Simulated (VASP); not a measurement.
# SbPd (P6_3/mmc) in VASP: notebook

Runs on SbPd. Level: PBEsol. Tasks: single point.

All numbers are computed with VASP 6.6.1; they aren't measurements. Logs are shortened: lines on timing, memory, paths and dates and some standing lists are left out, and cuts for length are marked.

**1. The cell of the first run**

It takes space group P6_3/mmc (No. 194, hexagonal). The conventional cell has a = 4.128 Å, b = 4.128 Å, c = 5.628 Å, α = 90.00°, β = 90.00°, γ = 120.00°. Within 3.7 Å of Sb (site symmetry -6m2) lie 6 Pd at 2.77 Å and 6 Sb at 3.69 Å. Within 3.6 Å of Pd (site symmetry -3m) lie 6 Sb at 2.77 Å and 2 Pd at 2.81 Å.

**2. Single point, PBEsol (20.76 Å³/atom)**

INCAR reads:

```
PREC     = Accurate       # precision mode
ENCUT    = 520            # plane-wave cutoff, eV
EDIFF    = 1E-6           # SCF threshold, eV
ISMEAR   = 0              # smearing method
SIGMA    = 0.1            # smearing width, eV
LREAL    = False          # projectors in reciprocal space
LASPH    = True           # aspherical terms in the spheres
NELM     = 80             # most SCF steps
ALGO     = Normal         # electronic algorithm
ISIF     = 2              # what is computed and relaxed
LWAVE    = False          # write WAVECAR
LCHARG   = False          # write CHGCAR
GGA      = PS             # functional
NBANDS   = 23             # bands
```

KPOINTS reads:

```
regular mesh
0
Gamma
  12 12 8
```

POSCAR reads:

```
SbPd
1.0
    4.1281343573      0.0000000000      0.0000000000
   -2.0640671787      3.5750692237      0.0000000000
    0.0000000000      0.0000000000      5.6276129676
Sb Pd
2 2
Direct
    0.3333333333      0.6666666667      0.2500000000
    0.6666666667      0.3333333333      0.7500000000
    0.0000000000      0.0000000000      0.0000000000
    0.0000000000      0.0000000000      0.5000000000
```

Potentials or basis: VASP PAW PBE potentials, release 64 (Sb, Pd).

Command:

```
> cat potpaw_PBE.64/Sb/POTCAR potpaw_PBE.64/Pd/POTCAR > POTCAR
> mpirun -np 1 vasp_std > vasp.out
```

OUTCAR:

```text
PREC = Accurate
   ENCUT = 520
   EDIFF = 1E-6
   ISMEAR = 0
   LREAL = False
   LASPH = True
   NELM = 80
   ISIF = 2
   GGA = PS

 ion  position               nearest neighbor table
   1  0.333  0.667  0.250-   3 2.77   4 2.77   3 2.77   4 2.77   3 2.77   4 2.77   2 3.69   2 3.69
                             2 3.69   2 3.69   2 3.69   2 3.69
   2  0.667  0.333  0.750-   3 2.77   4 2.77   3 2.77   4 2.77   3 2.77   4 2.77   1 3.69   1 3.69
                             1 3.69   1 3.69   1 3.69   1 3.69
   3  0.000  0.000  0.000-   1 2.77   2 2.77   2 2.77   1 2.77   2 2.77   1 2.77   4 2.81   4 2.81

   4  0.000  0.000  0.500-   1 2.77   2 2.77   2 2.77   1 2.77   2 2.77   1 2.77   3 2.81   3 2.81

  LATTYP: Found a hexagonal cell.
 ALAT       =     4.1281343573
 C/A-ratio  =     1.3632339649

  Lattice vectors:

 A1 = (   4.1281343573,   0.0000000000,   0.0000000000)
 A2 = (  -2.0640671787,   3.5750692237,   0.0000000000)
 A3 = (   0.0000000000,   0.0000000000,   5.6276129676)

Analysis of symmetry for initial positions (statically):
=====================================================================
 Subroutine PRICEL returns:
 Original cell was already a primitive cell.

 Routine SETGRP: Setting up the symmetry group for a
 hexagonal supercell.

 Subroutine GETGRP returns: Found 24 space group operations
 (whereof 12 operations were pure point group operations)
 out of a pool of 24 trial point group operations.

The static configuration has the point symmetry D_3d.
 The point group associated with its full space group is D_6h.

Analysis of symmetry for dynamics (positions and initial velocities):
=====================================================================
 Subroutine PRICEL returns:
 Original cell was already a primitive cell.

 Routine SETGRP: Setting up the symmetry group for a
 hexagonal supercell.

 Subroutine GETGRP returns: Found 24 space group operations
 (whereof 12 operations were pure point group operations)
 out of a pool of 24 trial point group operations.

The dynamic configuration has the point symmetry D_3d.
 The point group associated with its full space group is D_6h.

 Subroutine INISYM returns: Found 24 space group operations
 (whereof 12 operations are pure point group operations),
 and found     1 'primitive' translations

----------------------------------------------------------------------------------------

                                     Primitive cell

  volume of cell :      83.0544

  direct lattice vectors                    reciprocal lattice vectors
     4.128134357  0.000000000  0.000000000     0.242240178  0.139857432  0.000000000
    -2.064067179  3.575069224  0.000000000     0.000000000  0.279714864  0.000000000
     0.000000000  0.000000000  5.627612968     0.000000000  0.000000000  0.177695233

  length of vectors
     4.128134357  4.128134357  5.627612968     0.279714864  0.279714864  0.177695233

  position of ions in fractional coordinates (direct lattice)
     0.333333333  0.666666667  0.250000000
     0.666666667  0.333333333  0.750000000
     0.000000000  0.000000000  0.000000000
     0.000000000  0.000000000  0.500000000

  ion indices of the primitive-cell ions
   primitive index   ion index
                 1           1
                 2           2
                 3           3
                 4           4

----------------------------------------------------------------------------------------

 KPOINTS: regular mesh

Automatic generation of k-mesh.
 Grid dimensions read from file:
 generate k-points for:   12   12    8

 Generating k-lattice:

  Cartesian coordinates                     Fractional coordinates (reciprocal lattice)
     0.020186681  0.011654786  0.000000000     0.083333333 -0.000000000  0.000000000
     0.000000000  0.023309572  0.000000000     0.000000000  0.083333333  0.000000000
     0.000000000  0.000000000  0.022211904     0.000000000  0.000000000  0.125000000

  Length of vectors
     0.023309572  0.023309572  0.022211904

  Shift w.r.t. Gamma in fractional coordinates (k-lattice)
     0.000000000  0.000000000  0.000000000

 Subroutine IBZKPT returns following result:
 ===========================================

 Found     95 irreducible k-points:

 Following reciprocal coordinates:
            Coordinates               Weight
  0.000000  0.000000  0.000000      1.000000
  0.083333  0.000000  0.000000      6.000000
  0.166667 -0.000000  0.000000      6.000000
  0.250000  0.000000  0.000000      6.000000
  0.333333  0.000000  0.000000      6.000000
  0.416667  0.000000  0.000000      6.000000
[... 16 lines left out ...]
  0.250000  0.000000  0.125000     12.000000
  0.333333  0.000000  0.125000     12.000000
 [... further k-points ...]
   k-points           NKPTS =     95   k-points in BZ     NKDIM =     95   number of bands    NBANDS=     23
   number of dos      NEDOS =    301   number of ions     NIONS =      4
   total plane-waves  NPLWV =  43008
   dimension x,y,z NGX =    32 NGY =   32 NGZ =   42
   dimension x,y,z NGXF=    64 NGYF=   64 NGZF=   84
   ions per type =               2   2
   NGX,Y,Z   is equivalent  to a cutoff of  12.89, 12.89, 12.41 a.u.
   NGXF,Y,Z  is equivalent  to a cutoff of  25.77, 25.77, 24.81 a.u.
 SYSTEM =  unknown system
   PREC   = accura    normal or accurate (medium, high low for compatibility)
   ISTART =      0    job   : 0-new  1-cont  2-samecut
   ICHARG =      2    charge: 1-file 2-atom 10-const
   ISPIN  =      1    spin polarized calculation?
   LNONCOLLINEAR =      F non collinear calculations
   LSORBIT =      F    spin-orbit coupling
   LASPH  =      T    aspherical Exc in radial PAW
   ENCUT  =  520.0 eV  38.22 Ry    6.18 a.u.   7.68  7.68 10.46*2*pi/ulx,y,z
   NELM   =     80;   NELMIN=  2; NELMDL= -5     # of ELM steps
   EDIFF  = 0.1E-05   stopping-criterion for ELM
   LREAL  =      F    real-space projection
   EDIFFG = 0.1E-04   stopping-criterion for IOM
   NSW    =      0    number of steps for IOM
   IBRION =     -1    ionic relax: 0-MD 1-quasi-New 2-CG
   NFREE  =      0    steps in history (QN), initial steepest desc. (CG)
   ISIF   =      2    stress and relaxation
   ISYM   =      2    0-nonsym 1-usesym 2-fastsym
   POTIM  = 0.5000    time-step for ionic-motion
   TEBEG  =    0.0;   TEEND  =   0.0 temperature during run
   PSTRESS=    0.0 pullay stress
   NELECT =      30.0000    total number of electrons
   NUPDOWN=      -1.0000    fix difference up-down
   EMIN   =  10.00;   EMAX   =-10.00  energy-range for DOS
   EFERMI =   0.00;   METHOD = LEGACY
   ISMEAR =     0;   SIGMA  =   0.10  broadening in eV -4-tet -1-fermi 0-gaus
   EFERMI_NEDOS =   21; number of points for ismear=-14 and -15
   IALGO  =     38    algorithm
   IMIX   =      4    mixing-type and parameters
     AMIX     =   0.40;   BMIX     =  1.00
     AMIX_MAG =   1.60;   BMIX_MAG =  1.00
  volume/ion in A,a.u.               =      20.76       140.12
  Fermi-wavevector in a.u.,A,eV,Ry     =   1.165899  2.203230 18.494691  1.359321
  Thomas-Fermi vector in A             =   2.302419
   LORBIT       =      0    0 simple, 1 ext, 2 COOP (PROOUT), +10 PAW based schemes
   GGA     = PS    functional components
   LHFCALC =     F    Hartree Fock is set to
   AEXX    =    0.0000 exact exchange contribution
   IVDW    =     0    specifies the selected vdW correction
   LEPSILON=     F    determine dielectric tensor
   LRPA    =     F    only Hartree local field effects (RPA)
 non-spin polarized calculation
 Gauss-broadening in eV      SIGMA  =   0.10
  energy-cutoff  :      520.00
  volume of cell :       83.05
 maximum number of plane-waves:      2288
 NGX is ok and might be reduce to    32
   NGX = 15   NGY = 15   NGZ = 21

 number of electron      29.9999999 magnetization

 Free energy of the ion-electron system (eV)
  ---------------------------------------------------
  ext. energy  EPLUGINS =         0.00000000
  ---------------------------------------------------
  free energy    TOTEN  =       -22.87775755 eV

  energy without entropy =      -22.86893219  energy(sigma->0) =      -22.87334487

 E-fermi :   8.9887     XC(G=0): -11.3252

 val. band max:        8.9655920647   @ k =   0.2500   0.0000   0.2500
 cond. band min:       8.9939833963   @ k =   0.0833   0.0000   0.0000
 fundamental gap:      0.0283913316
 Fermi energy:         8.9887299030

 k-point     1 :       0.0000    0.0000    0.0000
  band No.  band energies     occupation
      1      -2.9271      2.00000
      2       0.3061      2.00000
      3       3.0388      2.00000
      4       3.9213      2.00000
      5       3.9213      2.00000
      6       4.3898      2.00000
[... 15 lines left out ...]
     22      14.8770      0.00000
     23      17.4561      0.00000

 k-point     2 :       0.0833    0.0000    0.0000
  band No.  band energies     occupation
      1      -2.8502      2.00000
      2       0.2593      2.00000
      3       3.1315      2.00000
      4       3.9437      2.00000
      5       4.0170      2.00000
      6       4.3804      2.00000
[... 15 lines left out ...]
     22      15.1912      0.00000
     23      16.6778      0.00000

 k-point     3 :       0.1667   -0.0000    0.0000
  band No.  band energies     occupation
      1      -2.6240      2.00000
      2       0.1350      2.00000
      3       3.4027      2.00000
      4       3.9985      2.00000
      5       4.2703      2.00000
      6       4.3378      2.00000
[... 15 lines left out ...]
     22      15.9651      0.00000
     23      15.9870      0.00000
[... 495 lines left out ...]
 k-point    23 :       0.2500    0.0000    0.1250
  band No.  band energies     occupation
      1      -2.2010      2.00000
      2      -0.1579      2.00000
      3       3.6980      2.00000
      4       4.1003      2.00000
      5       4.2031      2.00000
      6       4.6754      2.00000
[... 15 lines left out ...]
     22      15.9130      0.00000
     23      16.3913      0.00000

 k-point    24 :       0.3333    0.0000    0.1250
  band No.  band energies     occupation
      1      -1.7464      2.00000
      2      -0.2961      2.00000
      3       3.6118      2.00000
      4       4.0872      2.00000
      5       4.1176      2.00000
      6       4.5988      2.00000
[... 15 lines left out ...]
     22      15.8397      0.00000
     23      17.3115      0.00000

 [... further k-points ...]

------------------------ aborting loop because EDIFF is reached ----------------------------------------

  FORCE on cell =-STRESS in cart. coord.  units (eV):
  Direction    XX          YY          ZZ          XY          YZ          ZX
  --------------------------------------------------------------------------------------
  -------------------------------------------------------------------------------------
  Total       -1.8065389     -1.8065389     -1.8115600      0.0000000      0.0000000      0.0000000
  in kB      -34.8494068    -34.8494068    -34.9462671      0.0000000      0.0000000      0.0000000
  external PRESSURE =     -34.8816936 kB  Pullay stress =       0.0000000 kB

 VOLUME and BASIS-vectors are now :
 -----------------------------------------------------------------------------
  energy-cutoff  :      520.00
  volume of cell :       83.05
      direct lattice vectors                 reciprocal lattice vectors
     4.128134357  0.000000000  0.000000000     0.242240178  0.139857432  0.000000000
    -2.064067179  3.575069224  0.000000000     0.000000000  0.279714864  0.000000000
     0.000000000  0.000000000  5.627612968     0.000000000  0.000000000  0.177695233

 POSITION                                       TOTAL-FORCE (eV/Angst)
 -----------------------------------------------------------------------------------
     -0.00000      2.38338      1.40690         0.000000      0.000000      0.000000
      2.06407      1.19169      4.22071         0.000000     -0.000000      0.000000
      0.00000      0.00000      0.00000        -0.000000     -0.000000      0.000000
      0.00000      0.00000      2.81381        -0.000000     -0.000000      0.000000
 -----------------------------------------------------------------------------------
    total drift:                                0.000000     -0.000000      0.000000

  FREE ENERGIE OF THE ION-ELECTRON SYSTEM (eV)
  ---------------------------------------------------
  free  energy   TOTEN  =       -22.8777575520 eV

  energy  without entropy=      -22.8689321941  energy(sigma->0) =      -22.87334487
```

Run time: 74 s. Hardware: 1 thread of AMD EPYC 9R45 (Zen 5), shared host; peak memory 0.28 GiB.

What came out:

```yaml
Free_energy: -22.8778 eV
Pressure: -3.5 GPa
Band_gap_on_the_k_mesh: zero (bands 15 and 16 overlap by 3.92 eV)
```

Caveat: the cell stands under tension; the PAW data sets were made with another functional, which shifts forces and pressure a little; spin-orbit coupling is left out, which moves the levels of the heavy elements.

**3. Single point, PBEsol (21.37 Å³/atom)**

This run uses another cell than the first one, of 21.37 Å³/atom.

INCAR reads:

```
PREC = Accurate
ENCUT = 520
EDIFF = 1E-6
ISMEAR = 0
SIGMA = 0.1
LREAL = False
LASPH = True
NELM = 60
ALGO = Normal
ISIF = 2
LWAVE = False
LCHARG = False
GGA = PS
NBANDS = 23
```

KPOINTS reads:

```
Automatic mesh
0
Gamma
  12 12 8
```

POSCAR reads:

```
SbPd
1.0
    4.1678303921      0.0000000000      0.0000000000
   -2.0839151961      3.6094469982      0.0000000000
    0.0000000000      0.0000000000      5.6817279504
Sb Pd
2 2
Direct
    0.3333333333      0.6666666667      0.2500000000
    0.6666666667      0.3333333333      0.7500000000
    0.0000000000      0.0000000000      0.0000000000
    0.0000000000      0.0000000000      0.5000000000
```

Potentials or basis: VASP PAW PBE potentials, release 64 (Sb, Pd).

Command:

```
> cat potpaw_PBE.64/Sb/POTCAR potpaw_PBE.64/Pd/POTCAR > POTCAR
> mpirun -np 1 vasp_std > vasp.out
```

Wall time 74 s (1 thread of AMD EPYC 9R45 (Zen 5), shared host); peak memory 0.28 GiB.

Results (log left out):

* Free energy: -22.8038 eV
* Pressure: -6.3 GPa
* Band gap on the k mesh: zero (bands 15 and 16 overlap by 3.78 eV)

Levels at points of the mesh, in eV from the Fermi level:
```
           k point  band 12  band 13  band 14  band 15  band 16  band 17  band 18  band 19
(0.00, 0.00, 0.00)    -2.13    -0.05     0.56     0.56     2.53     2.96     2.96     3.09
(0.50, 0.00, 0.00)    -2.26    -2.14    -2.11    -2.09    -0.80     1.52     3.76     4.31
(0.00, 0.00, 0.50)    -3.01    -0.56    -0.56     2.17     2.17     2.17     2.17     5.26
(0.50, 0.00, 0.50)    -2.76    -2.47    -2.47     0.48     0.48     1.68     1.68     4.40
```

Caveat: the cell stands under tension; the PAW data sets were made with another functional, which shifts forces and pressure a little; spin-orbit coupling is left out, which moves the levels of the heavy elements.

**4. Single point, PBEsol (22.17 Å³/atom)**

This run uses another cell than the first one, of 22.17 Å³/atom.

INCAR reads:

```
SYSTEM = SbPd
  PREC = Accurate
  ENCUT = 520
  EDIFF = 1E-6
  ISMEAR = 0
  SIGMA = 0.1
  LREAL = .False.
  LASPH = .True.
  NELM = 80
  ALGO = Normal
  ISIF = 2
  LWAVE = .False.
  LCHARG = .False.
  GGA = PS
  NBANDS = 23
```

KPOINTS reads:

```
Automatic mesh
0
Gamma
  12 12 8
  0 0 0
```

POSCAR reads:

```
SbPd
1.0
    4.2196099772      0.0000000000      0.0000000000
   -2.1098049886      3.6542894343      0.0000000000
    0.0000000000      0.0000000000      5.7523156395
Sb Pd
2 2
Direct
    0.3333333333      0.6666666667      0.2500000000
    0.6666666667      0.3333333333      0.7500000000
    0.0000000000      0.0000000000      0.0000000000
    0.0000000000      0.0000000000      0.5000000000
```

Command:

```
> cat potpaw_PBE.64/Sb/POTCAR potpaw_PBE.64/Pd/POTCAR > POTCAR
> mpirun -np 1 vasp_std > vasp.out
```

It took 82 s on 1 thread of AMD EPYC 9R45 (Zen 5), shared host; peak memory 0.31 GiB.

Results (log left out):

```
Free energy            : -22.6470 eV
Pressure               : -9.2 GPa
Band gap on the k mesh : zero (bands 15 and 16 overlap by 3.60 eV)
```

Levels at points of the mesh, in eV from the Fermi level:
```csv
k point,band 12,band 13,band 14,band 15,band 16,band 17,band 18,band 19
"(0.00, 0.00, 0.00)",-2.00,-0.04,0.57,0.57,2.45,2.86,2.86,3.12
"(0.50, 0.00, 0.00)",-2.13,-2.00,-1.98,-1.96,-0.84,1.48,3.61,4.29
"(0.00, 0.00, 0.50)",-2.82,-0.57,-0.57,2.10,2.10,2.10,2.10,5.19
"(0.50, 0.00, 0.50)",-2.59,-2.32,-2.32,0.51,0.51,1.59,1.59,4.33
```

Caveat: the cell stands under tension; the PAW data sets were made with another functional, which shifts forces and pressure a little; spin-orbit coupling is left out, which moves the levels of the heavy elements.

**5. Summary**

```tsv
cell	gap on the mesh (eV)	pressure (GPa)
a = 4.128, b = 4.128, c = 5.628 Å, angles 90.0, 90.0, 120.0°, 4 atoms	none	-3.5
a = 4.168, b = 4.168, c = 5.682 Å, angles 90.0, 90.0, 120.0°, 4 atoms	none	-6.3
a = 4.220, b = 4.220, c = 5.752 Å, angles 90.0, 90.0, 120.0°, 4 atoms	none	-9.2
```

Alike in all rows: task single point; level PBEsol; potentials or basis VASP PAW PBE potentials, release 64 (Sb, Pd); no spin polarisation; k mesh 12 × 12 × 8; cutoff (eV) 520; smearing gaussian 0.1 eV.

Caveats: the cell stands under tension; the PAW data sets were made with another functional, which shifts forces and pressure a little; spin-orbit coupling is left out, which moves the levels of the heavy elements.

Total energies depend on the potentials used, so only differences within one code and one set of settings carry meaning.

The gap in the log of VASP goes by the Fermi energy; the results here count the filled bands.